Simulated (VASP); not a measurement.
**Band-edge properties of NaCl (Pm-3m)**

The runs below take NaCl at its given cell and follow the band edges through several levels. The start is a computed cell from the Materials Project.

Method: PBEsol; plane waves and PAW (Na_pv, Cl), in the first sound run; inputs show where later runs differ, in VASP 6.6.1.

Report form: the programs' logs are mostly left out.

## 1. Set-up

The structure is cubic, space group Pm-3m (No. 221). Conventional cell: a = 3.502 Å, b = 3.502 Å, c = 3.502 Å, α = 90.00°, β = 90.00°, γ = 90.00°. Nearest to Na lie 8 Cl at 3.03 Å. Cl has 8 Na at 3.03 Å nearest. Farther neighbours and most contacts between anions are not listed.

## 2. Relaxation of the atoms

The cell is kept as given; the atoms are relaxed first, so that no residual force shifts the band edges.

Input file INCAR:

```
SYSTEM = NaCl
PREC = Accurate
ENCUT = 400
EDIFF = 1E-06
NELM = 100
ISMEAR = 0
SIGMA = 0.02
LREAL = .FALSE.
ALGO = Normal
GGA = PS
NBANDS = 13
LORBIT = 11
LWAVE = .FALSE.
LCHARG = .FALSE.
KPAR = 4
IBRION = 2
NSW = 40
ISIF = 2
EDIFFG = -0.005
```

Input file POSCAR:

```
NaCl
1.0
    3.5021900000      0.0000000000      0.0000000000
    0.0000000000      3.5021900000      0.0000000000
    0.0000000000      0.0000000000      3.5021900000
Na Cl
1 1
Direct
    0.0000000000      0.0000000000      0.0000000000
    0.5000000000      0.5000000000      0.5000000000
```

Input file KPOINTS:

```
Automatic mesh
0
Gamma
8 8 8
0 0 0
```

Potentials, in the order of the species: Na_pv and Cl (PBE family, release 64).

On the command line:

```sh
mpirun -np 4 vasp_std
```

Run time: 3 s. Hardware: 4 MPI ranks of AMD EPYC 9R14 (Zen 4), shared host; peak memory 0.43 GiB; 8.5 s of CPU time.

The gap is read on the k-mesh alone, so it is an upper bound where the band edges lie off the mesh. The PAW data sets were made with PBE, which is usual practice but a small mismatch for other functionals. The run keeps the 48 symmetry operations of its start, so it cannot find a distortion of lower symmetry.

The forces vanish from the start, and no atom moves.

This step gave:

```yaml
scf_cycles: 12
electrons: 14
bands: 13
irreducible_k_points: 35
symmetry_operations: 48
free_energy_toten: -6.723 eV
fermi_energy: 0.4802 eV
pressure: -1.392 GPa
metallic: no
valence_top_at_k: 0.5, 0.5, 0
conduction_bottom_at_k: 0, 0, 0
least_direct_gap_at_k: 0, 0, 0
gap_on_the_k_mesh: 3.835 eV
least_direct_gap_on_the_k_mesh: 4.335 eV
```

## 3. Bands on a dense mesh

A dense even mesh and a path are solved together, since either alone can miss a band edge.

INCAR: that of step 2 with these lines changed.

```diff
@@ -10,3 +10,3 @@
 GGA = PS
-NBANDS = 13
+NBANDS = 19
 LORBIT = 11
@@ -15,5 +15,2 @@
 KPAR = 4
-IBRION = 2
-NSW = 40
 ISIF = 2
-EDIFFG = -0.005
```

POSCAR is that of step 2.

Input file KPOINTS:

```
Automatic mesh
0
Gamma
12 12 12
0 0 0
```

Input file KPOINTS_OPT:

```
Line mode
24
Line-mode
Reciprocal
  0.00000000   0.00000000   0.00000000 GAMMA
  0.00000000   0.50000000   0.00000000 X

  0.00000000   0.50000000   0.00000000 X
  0.50000000   0.50000000   0.00000000 M

  0.50000000   0.50000000   0.00000000 M
  0.00000000   0.00000000   0.00000000 GAMMA

  0.00000000   0.00000000   0.00000000 GAMMA
  0.50000000   0.50000000   0.50000000 R

  0.50000000   0.50000000   0.50000000 R
  0.00000000   0.50000000   0.00000000 X

  0.50000000   0.50000000   0.00000000 M
  0.50000000   0.50000000   0.50000000 R
```

On the command line:

```sh
mpirun -np 4 vasp_std
```

Run time: 12 s. Hardware: 4 MPI ranks; peak memory 0.61 GiB.

Numbers from this step:

| Property | Result |
| --- | --- |
| SCF cycles | 11 |
| bands | 19 |
| irreducible k-points | 84 |
| Fermi energy | 0.5262 eV |
| pressure | -1.409 GPa |
| least gap on mesh and path | 3.834 eV |
| least direct gap on mesh and path | 4.334 eV |

The electronic bands at the labelled points (eV, zero at the valence-band top; v1 is the highest filled band, c1 the lowest empty one):

```csv
point,v3,v2,v1,c1,c2,c3,c4
Γ,-0.50,-0.50,-0.50,3.83,8.41,8.41,15.58
0.48 of the way,-1.88,-0.39,-0.39,5.11,9.03,9.22,13.06
X,-3.00,-0.26,-0.26,6.74,8.49,10.38,11.77
0.48 of the way,-2.71,-1.34,-0.14,6.93,8.00,10.66,11.33
M,-2.31,-2.31,0.00,5.42,9.73,10.87,10.87
0.48 of the way,-1.91,-1.59,-0.25,6.37,8.55,10.19,11.73
Γ,-0.50,-0.50,-0.50,3.83,8.41,8.41,15.58
0.48 of the way,-1.68,-1.31,-1.31,6.79,9.35,9.35,11.34
R,-1.88,-1.88,-1.88,6.96,6.96,6.96,11.66
0.52 of the way,-2.45,-1.25,-1.11,6.98,8.37,8.78,12.14
X,-3.00,-0.26,-0.26,6.74,8.49,10.38,11.77
jump to M,-2.31,-2.31,0.00,5.42,9.73,10.87,10.87
0.52 of the way,-2.09,-2.09,-1.10,6.10,8.21,8.21,12.39
R,-1.88,-1.88,-1.88,6.96,6.96,6.96,11.66
```

Of the projections kept (Na, Cl), the largest for each band there; the rest of the weight can lie on other orbitals:

| point | v3 | v2 | v1 | c1 | c2 | c3 | c4 |
| --- | --- | --- | --- | --- | --- | --- | --- |
| Γ | Cl 0.99 | Cl 0.99 | Cl 0.99 | Na 0.58 | - | - | Na 0.67 |
| X | Cl 0.93 | Cl 1.00 | Cl 1.00 | Na 0.51 | Cl 0.55 | - | Na 1.00 |
| M | Cl 0.97 | Cl 0.97 | Cl 1.00 | Na 1.00 | Cl 1.00 | Cl 0.59 | Cl 0.59 |
| Γ | Cl 0.99 | Cl 0.99 | Cl 0.99 | Na 0.58 | - | - | Na 0.68 |
| R | Cl 1.00 | Cl 1.00 | Cl 1.00 | Na 1.00 | Na 1.00 | Na 1.00 | Na 1.00 |
| X | Cl 0.93 | Cl 1.00 | Cl 1.00 | Na 0.51 | Cl 0.55 | - | Na 1.00 |

At this level the gap is 3.83 eV.

On this path the gap is indirect, 3.83 eV, with the valence top at M and the conduction bottom at Γ. The least direct gap is 4.33 eV.

## 4. Effective masses

Masses follow from the curvature at each edge; two step lengths test the parabola and the numerical noise.

Input file INCAR:

```
SYSTEM = NaCl
PREC = Accurate
ENCUT = 400
EDIFF = 1E-08
NELM = 100
ISMEAR = 0
SIGMA = 0.02
LREAL = .FALSE.
ALGO = Normal
GGA = PS
NBANDS = 13
LORBIT = 11
LWAVE = .FALSE.
LCHARG = .FALSE.
KPAR = 4
```

POSCAR is that of step 3.

Input file KPOINTS:

```
Automatic mesh
0
Gamma
8 8 8
0 0 0
```

Input file KPOINTS_OPT:

```
points round the band edges
26
Reciprocal
  0.5000000000   0.5000000000   0.0000000000 1
  0.0000000000   0.0000000000   0.0000000000 1
  0.4955408732   0.5000000000   0.0000000000 1
  0.5044591268   0.5000000000   0.0000000000 1
  0.5000000000   0.4955408732   0.0000000000 1
  0.5000000000   0.5044591268   0.0000000000 1
  0.5000000000   0.5000000000  -0.0044591268 1
  0.5000000000   0.5000000000   0.0044591268 1
  0.4832782745   0.5000000000   0.0000000000 1
  0.5167217255   0.5000000000   0.0000000000 1
  0.5000000000   0.4832782745   0.0000000000 1
  0.5000000000   0.5167217255   0.0000000000 1
  0.5000000000   0.5000000000  -0.0167217255 1
  0.5000000000   0.5000000000   0.0167217255 1
 -0.0044591268   0.0000000000   0.0000000000 1
  0.0044591268   0.0000000000   0.0000000000 1
  0.0000000000  -0.0044591268   0.0000000000 1
  0.0000000000   0.0044591268   0.0000000000 1
  0.0000000000   0.0000000000  -0.0044591268 1
  0.0000000000   0.0000000000   0.0044591268 1
 -0.0167217255   0.0000000000   0.0000000000 1
  0.0167217255   0.0000000000   0.0000000000 1
  0.0000000000  -0.0167217255   0.0000000000 1
  0.0000000000   0.0167217255   0.0000000000 1
  0.0000000000   0.0000000000  -0.0167217255 1
  0.0000000000   0.0000000000   0.0167217255 1
```

On the command line:

```sh
mpirun -np 4 vasp_std
```

Wall time 4.2 s (4 MPI ranks); peak memory 0.47 GiB.

This step gave:

- SCF cycles: 15
- bands: 13
- irreducible k-points: 35
- Fermi energy: 0.4802 eV
- pressure: -1.404 GPa

Central differences; holes have negative curvature. Effective masses along the Cartesian axes:

```csv
edge,band from the gap,direction,step (Å⁻¹),mass (electron masses)
VBM,-1,x,0.008,-4.491
VBM,-1,y,0.008,-4.491
VBM,-1,z,0.008,-0.5218
VBM,-1,x,0.03,-4.493
VBM,-1,y,0.03,-4.493
VBM,-1,z,0.03,-0.5224
CBM,1,x,0.008,0.3603
CBM,1,y,0.008,0.3603
CBM,1,z,0.008,0.3603
CBM,1,x,0.03,0.3615
CBM,1,y,0.03,0.3615
CBM,1,z,0.03,0.3615
```

The run ends at a pressure of -1.40 GPa.

## 5. Bands with spin-orbit coupling

This step: PBEsol, spin-orbit coupling; plane waves and PAW (Na_pv, Cl) (VASP 6.6.1).

Spin-orbit coupling can split and shift the band edges, more so for heavy elements, so the bands are solved again with spinors.

Input file INCAR:

```
SYSTEM = NaCl
PREC = Accurate
ENCUT = 400
EDIFF = 1E-06
NELM = 100
ISMEAR = 0
SIGMA = 0.02
LREAL = .FALSE.
ALGO = Normal
GGA = PS
LNONCOLLINEAR = .TRUE.
MAGMOM = 0 0 0 0 0 0
NBANDS = 26
GGA_COMPAT = .FALSE.
LASPH = .TRUE.
LSORBIT = .TRUE.
LORBIT = 11
LWAVE = .FALSE.
LCHARG = .FALSE.
KPAR = 4
ISIF = 2
```

POSCAR is that of step 4.

KPOINTS is that of step 4.

Input file KPOINTS_OPT:

```
Line mode
16
Line-mode
Reciprocal
  0.00000000   0.00000000   0.00000000 GAMMA
  0.00000000   0.50000000   0.00000000 X

  0.00000000   0.50000000   0.00000000 X
  0.50000000   0.50000000   0.00000000 M

  0.50000000   0.50000000   0.00000000 M
  0.00000000   0.00000000   0.00000000 GAMMA

  0.00000000   0.00000000   0.00000000 GAMMA
  0.50000000   0.50000000   0.50000000 R

  0.50000000   0.50000000   0.50000000 R
  0.00000000   0.50000000   0.00000000 X

  0.50000000   0.50000000   0.00000000 M
  0.50000000   0.50000000   0.50000000 R
```

On the command line:

```sh
mpirun -np 4 vasp_ncl
```

The job ended after 29 s (4 MPI ranks; peak memory 0.85 GiB; 1.8 min of CPU time).

LASPH is on here and off in scalar runs of this session, so a comparison with those holds both changes.

Numbers from this step:

- SCF cycles: 17
- bands: 26
- free energy (TOTEN): -6.725 eV
- Fermi energy: 0.4552 eV
- pressure: -1.390 GPa
- least direct gap on mesh and path: 4.293 eV

The spin moment in the PAW sphere vanishes on all atoms.

On-site spin-orbit energy by atom:

| atom | on-site spin-orbit energy (eV) |
| --- | --- |
| Na1 | -0.0007 |
| Cl2 | -0.0029 |

Electronic bands along the path, in eV, zero at the valence-band top; v1 is the highest filled band, c1 the lowest empty one:

| point | v4 | v3 | v2 | v1 | c1 | c2 | c3 | c4 |
| --- | --- | --- | --- | --- | --- | --- | --- | --- |
| Γ | -0.46 | -0.46 | -0.46 | -0.46 | 3.83 | 3.83 | 8.41 | 8.41 |
| 0.47 of the way | -0.44 | -0.44 | -0.36 | -0.36 | 5.07 | 5.07 | 9.00 | 9.00 |
| X | -0.31 | -0.31 | -0.22 | -0.22 | 6.74 | 6.74 | 8.49 | 8.49 |
| 0.47 of the way | -1.31 | -1.31 | -0.15 | -0.15 | 6.99 | 6.99 | 7.96 | 7.96 |
| M | -2.28 | -2.28 | 0.00 | 0.00 | 5.42 | 5.42 | 9.73 | 9.73 |
| 0.47 of the way | -1.62 | -1.62 | -0.24 | -0.24 | 6.42 | 6.42 | 8.49 | 8.49 |
| Γ | -0.46 | -0.46 | -0.46 | -0.46 | 3.83 | 3.83 | 8.41 | 8.41 |
| 0.47 of the way | -1.32 | -1.32 | -1.25 | -1.25 | 6.74 | 6.74 | 9.39 | 9.39 |
| R | -1.85 | -1.85 | -1.85 | -1.85 | 6.96 | 6.96 | 6.97 | 6.97 |
| 0.53 of the way | -1.23 | -1.23 | -1.07 | -1.07 | 7.01 | 7.01 | 8.44 | 8.44 |
| X | -0.31 | -0.31 | -0.22 | -0.22 | 6.74 | 6.74 | 8.49 | 8.49 |
| jump to M | -2.28 | -2.28 | 0.00 | 0.00 | 5.42 | 5.42 | 9.73 | 9.73 |
| 0.53 of the way | -2.05 | -2.05 | -1.13 | -1.13 | 6.13 | 6.13 | 8.15 | 8.15 |
| R | -1.85 | -1.85 | -1.85 | -1.85 | 6.96 | 6.96 | 6.97 | 6.97 |

Of the projections kept (Na, Cl), the largest for each band there; the rest of the weight can lie on other orbitals:

```
point       v4       v3       v2       v1       c1       c2       c3       c4
    Γ  Cl 0.99  Cl 0.99  Cl 0.99  Cl 0.99  Na 0.58  Na 0.58        -        -
    X  Cl 1.00  Cl 1.00  Cl 1.00  Cl 1.00  Na 0.51  Na 0.51  Cl 0.55  Cl 0.55
    M  Cl 0.97  Cl 0.97  Cl 1.00  Cl 1.00  Na 1.00  Na 1.00  Cl 1.00  Cl 1.00
    Γ  Cl 0.99  Cl 0.99  Cl 0.99  Cl 0.99  Na 0.58  Na 0.58        -        -
    R  Cl 1.00  Cl 1.00  Cl 1.00  Cl 1.00  Na 1.00  Na 1.00  Na 1.00  Na 1.00
    X  Cl 1.00  Cl 1.00  Cl 1.00  Cl 1.00  Na 0.51  Na 0.51  Cl 0.55  Cl 0.55
```

## 6. Effective masses with spin-orbit coupling

The masses are taken again with the coupling, at the edges of the step before.

INCAR: that of step 5 with these lines changed.

```diff
@@ -3,3 +3,3 @@
 ENCUT = 400
-EDIFF = 1E-06
+EDIFF = 1E-08
 NELM = 100
@@ -20,2 +20 @@
 KPAR = 4
-ISIF = 2
```

POSCAR is that of step 5.

KPOINTS is that of step 5.

Input file KPOINTS_OPT:

```
points round the band edges
26
Reciprocal
  0.5000000000   0.5000000000   0.0000000000 1
  0.0000000000   0.0000000000   0.0000000000 1
  0.4955408732   0.5000000000   0.0000000000 1
  0.5044591268   0.5000000000   0.0000000000 1
  0.5000000000   0.4955408732   0.0000000000 1
  0.5000000000   0.5044591268   0.0000000000 1
  0.5000000000   0.5000000000  -0.0044591268 1
  0.5000000000   0.5000000000   0.0044591268 1
  0.4832782745   0.5000000000   0.0000000000 1
  0.5167217255   0.5000000000   0.0000000000 1
  0.5000000000   0.4832782745   0.0000000000 1
  0.5000000000   0.5167217255   0.0000000000 1
  0.5000000000   0.5000000000  -0.0167217255 1
  0.5000000000   0.5000000000   0.0167217255 1
 -0.0044591268   0.0000000000   0.0000000000 1
  0.0044591268   0.0000000000   0.0000000000 1
  0.0000000000  -0.0044591268   0.0000000000 1
  0.0000000000   0.0044591268   0.0000000000 1
  0.0000000000   0.0000000000  -0.0044591268 1
  0.0000000000   0.0000000000   0.0044591268 1
 -0.0167217255   0.0000000000   0.0000000000 1
  0.0167217255   0.0000000000   0.0000000000 1
  0.0000000000  -0.0167217255   0.0000000000 1
  0.0000000000   0.0167217255   0.0000000000 1
  0.0000000000   0.0000000000  -0.0167217255 1
  0.0000000000   0.0000000000   0.0167217255 1
```

On the command line:

```sh
mpirun -np 4 vasp_ncl
```

It took 24 s on 4 MPI ranks; peak memory 0.89 GiB.

This step gave:

* SCF cycles: 20
* pressure: -1.401 GPa

The spin moment in the PAW sphere vanishes on all atoms.

On-site spin-orbit energy by atom:

```
atom  on-site spin-orbit energy (eV)
 Na1                         -0.0007
 Cl2                         -0.0029
```

Central differences; holes have negative curvature. Effective masses along the Cartesian axes:

```
edge  band from the gap  direction  step (Å⁻¹)  mass (electron masses)
 VBM                 -1          x       0.008                  -4.494
 VBM                 -2          x       0.008                  -4.494
 VBM                 -1          y       0.008                  -4.494
 VBM                 -2          y       0.008                  -4.494
 VBM                 -1          z       0.008                  -0.522
 VBM                 -2          z       0.008                  -0.522
 VBM                 -1          x        0.03                  -4.497
 VBM                 -2          x        0.03                  -4.497
 VBM                 -1          y        0.03                  -4.497
 VBM                 -2          y        0.03                  -4.497
 VBM                 -1          z        0.03                 -0.5227
 VBM                 -2          z        0.03                 -0.5227
 CBM                  1          x       0.008                  0.3603
 CBM                  2          x       0.008                  0.3603
 CBM                  1          y       0.008                  0.3603
 CBM                  2          y       0.008                  0.3603
 CBM                  1          z       0.008                  0.3603
 CBM                  2          z       0.008                  0.3603
 CBM                  1          x        0.03                  0.3615
 CBM                  2          x        0.03                  0.3615
 CBM                  1          y        0.03                  0.3615
 CBM                  2          y        0.03                  0.3615
 CBM                  1          z        0.03                  0.3615
 CBM                  2          z        0.03                  0.3615
```

## 7. Dielectric tensor, Born charges and zone-centre modes

This step: PBEsol; plane waves and PAW (Na_pv, Cl) (VASP 6.6.1).

Perturbation theory gives the screening, the Born charges and the zone-centre modes; it wants a tight threshold.

Input file INCAR:

```
SYSTEM = NaCl
PREC = Accurate
ENCUT = 400
EDIFF = 1E-08
NELM = 100
ISMEAR = 0
SIGMA = 0.02
LREAL = .FALSE.
ALGO = Normal
GGA = PS
NBANDS = 13
LORBIT = 11
LWAVE = .FALSE.
LCHARG = .FALSE.
KPAR = 4
IBRION = 8
LEPSILON = .TRUE.
```

POSCAR is that of step 6.

Input file KPOINTS:

```
Automatic mesh
0
Gamma
12 12 12
0 0 0
```

On the command line:

```sh
mpirun -np 4 vasp_std
```

Elapsed: 1.9 min, on 4 MPI ranks; peak memory 1.1 GiB.

Energies printed during the response cycles are not total energies of the cell.

This step gave:

```yaml
bands: 13
irreducible_k_points: 84
pressure_of_the_cell: -1.404 GPa
largest_force_of_the_cell: 0 eV/Å
fermi_energy: 0.4801 eV
gap_on_the_k_mesh: 3.834 eV
```

Electronic dielectric tensor with local fields:

```
2.75 0.00 0.00
0.00 2.75 0.00
0.00 0.00 2.75
```

Ionic part of the static dielectric tensor:

```
20.53  0.00  0.00
 0.00 20.53  0.00
 0.00  0.00 20.53
```

Born effective charge (e), principal values of the symmetric part by kind of site:

| atom | atoms with these values | low | middle | high | mean |
| --- | --- | --- | --- | --- | --- |
| Na1 | 1 | 1.19 | 1.19 | 1.19 | 1.19 |
| Cl2 | 1 | -1.19 | -1.19 | -1.19 | -1.19 |

In full for Cl2:

```
-1.19  0.00  0.00
 0.00 -1.19  0.00
 0.00  0.00 -1.19
```

Infrared lines, with heights relative to the strongest:

```csv
position (cm⁻¹),lines merged,"squared mode dipole, relative"
75,3,100
```

Transverse limit, no LO-TO splitting. The modes at Γ (shares of kinetic energy by element, %):

```csv
mode,frequency (cm⁻¹),symmetry,IR,Na %,Cl %
1,-2.0,acoustic,7.2e-5,42,58
2,-2.0,acoustic,7.2e-5,42,58
3,-2.0,acoustic,7.2e-5,42,58
4,74.7,T1u,0.10,58,42
5,74.7,T1u,0.10,58,42
6,74.7,T1u,0.10,58,42
```

Displacements in mode 6 (74.7 cm⁻¹), the largest set to 1:
```
Na1  0.00  0.00 -1.00
Cl2  0.00  0.00  0.68
```

## 8. Bands on the mesh of the strain series

The unstrained gap is taken on the mesh of the strained cells, so that mesh errors cancel.

Input file INCAR:

```
SYSTEM = NaCl
PREC = Accurate
ENCUT = 400
EDIFF = 1E-06
NELM = 100
ISMEAR = 0
SIGMA = 0.02
LREAL = .FALSE.
ALGO = Normal
GGA = PS
NBANDS = 19
LORBIT = 11
LWAVE = .FALSE.
LCHARG = .FALSE.
KPAR = 4
ISIF = 2
```

POSCAR is that of step 7.

Input file KPOINTS:

```
Automatic mesh
0
Gamma
8 8 8
0 0 0
```

Input file KPOINTS_OPT:

```
Line mode
16
Line-mode
Reciprocal
  0.00000000   0.00000000   0.00000000 GAMMA
  0.00000000   0.50000000   0.00000000 X

  0.00000000   0.50000000   0.00000000 X
  0.50000000   0.50000000   0.00000000 M

  0.50000000   0.50000000   0.00000000 M
  0.00000000   0.00000000   0.00000000 GAMMA

  0.00000000   0.00000000   0.00000000 GAMMA
  0.50000000   0.50000000   0.50000000 R

  0.50000000   0.50000000   0.50000000 R
  0.00000000   0.50000000   0.00000000 X

  0.50000000   0.50000000   0.00000000 M
  0.50000000   0.50000000   0.50000000 R
```

On the command line:

```sh
mpirun -np 4 vasp_std
```

Run time: 7 s. Hardware: 4 MPI ranks; peak memory 0.49 GiB; 25 s of CPU time.

This step gave:

```yaml
scf_cycles: 11
bands: 19
irreducible_k_points: 35
free_energy_toten: -6.723 eV
fermi_energy: 0.5278 eV
pressure: -1.410 GPa
least_direct_gap_on_mesh_and_path: 4.334 eV
```

The electronic bands at the labelled points (eV, zero at the valence-band top; v1 is the highest filled band, c1 the lowest empty one):

| point | v3 | v2 | v1 | c1 | c2 | c3 | c4 |
| --- | --- | --- | --- | --- | --- | --- | --- |
| Γ | -0.50 | -0.50 | -0.50 | 3.83 | 8.41 | 8.41 | 15.58 |
| 0.47 of the way | -1.83 | -0.40 | -0.40 | 5.07 | 9.00 | 9.21 | 13.12 |
| X | -3.00 | -0.26 | -0.26 | 6.74 | 8.49 | 10.38 | 11.77 |
| 0.47 of the way | -2.72 | -1.31 | -0.15 | 6.99 | 7.96 | 10.66 | 11.31 |
| M | -2.31 | -2.31 | 0.00 | 5.42 | 9.73 | 10.87 | 10.87 |
| 0.47 of the way | -1.94 | -1.62 | -0.24 | 6.42 | 8.49 | 10.23 | 11.75 |
| Γ | -0.50 | -0.50 | -0.50 | 3.83 | 8.41 | 8.41 | 15.58 |
| 0.47 of the way | -1.66 | -1.29 | -1.29 | 6.74 | 9.40 | 9.40 | 11.35 |
| R | -1.88 | -1.88 | -1.88 | 6.96 | 6.96 | 6.96 | 11.66 |
| 0.53 of the way | -2.47 | -1.22 | -1.08 | 7.01 | 8.44 | 8.77 | 12.16 |
| X | -3.00 | -0.26 | -0.26 | 6.74 | 8.49 | 10.38 | 11.77 |
| jump to M | -2.31 | -2.31 | 0.00 | 5.42 | 9.73 | 10.87 | 10.87 |
| 0.53 of the way | -2.08 | -2.08 | -1.13 | 6.13 | 8.15 | 8.15 | 12.49 |
| R | -1.88 | -1.88 | -1.88 | 6.96 | 6.96 | 6.96 | 11.66 |

Of the projections kept (Na, Cl), the largest for each band there; the rest of the weight can lie on other orbitals:

(Unchanged from step 3.)

On this path the gap is indirect, 3.83 eV, with the valence top at M and the conduction bottom at Γ. The least direct gap is 4.33 eV.

## 9. Strained cell, atoms relaxed, strain hydrostatic -0.5 %

Strain can move atoms inside the cell where symmetry leaves them free, so a relaxation comes before the gap is read.

INCAR: that of step 8 with these lines changed.

```diff
@@ -10,3 +10,3 @@
 GGA = PS
-NBANDS = 19
+NBANDS = 13
 LORBIT = 11
@@ -15,2 +15,5 @@
 KPAR = 4
+IBRION = 2
+NSW = 30
 ISIF = 2
+EDIFFG = -0.003
```

Input file POSCAR:

```
NaCl
1.0
    3.4846790500      0.0000000000      0.0000000000
    0.0000000000      3.4846790500      0.0000000000
    0.0000000000      0.0000000000      3.4846790500
Na Cl
1 1
Direct
    0.0000000000      0.0000000000      0.0000000000
    0.5000000000      0.5000000000      0.5000000000
```

KPOINTS is that of step 8.

On the command line:

```sh
mpirun -np 4 vasp_std
```

Elapsed: 2.8 s, on 4 MPI ranks; peak memory 0.42 GiB; 8.4 s of CPU time.

The forces vanish from the start, and no atom moves.

This step gave:

- SCF cycles: 12
- bands: 13
- free energy (TOTEN): -6.727 eV
- Fermi energy: 0.6572 eV
- pressure: -1.037 GPa
- gap on the k-mesh: 3.882 eV
- least direct gap on the k-mesh: 4.395 eV

[end of part 1 of 2]

[Lines on the potential files, build, host, timing and source positions are cut from VASP's logs without a mark.]

[Logs are printed without paths, hosts, clocks, repeated set-up lines and the standing remarks that a program may print on its own settings, such as how far it seeks lower states.]

[Hosts, paths, dates, database ids (printed as entryN), source tags and the programs' standing remarks are cut or masked in the printed files.]

[In band tables of VASP the shares of atoms and orbitals are scaled to a sum of 1 inside the atoms' spheres.]
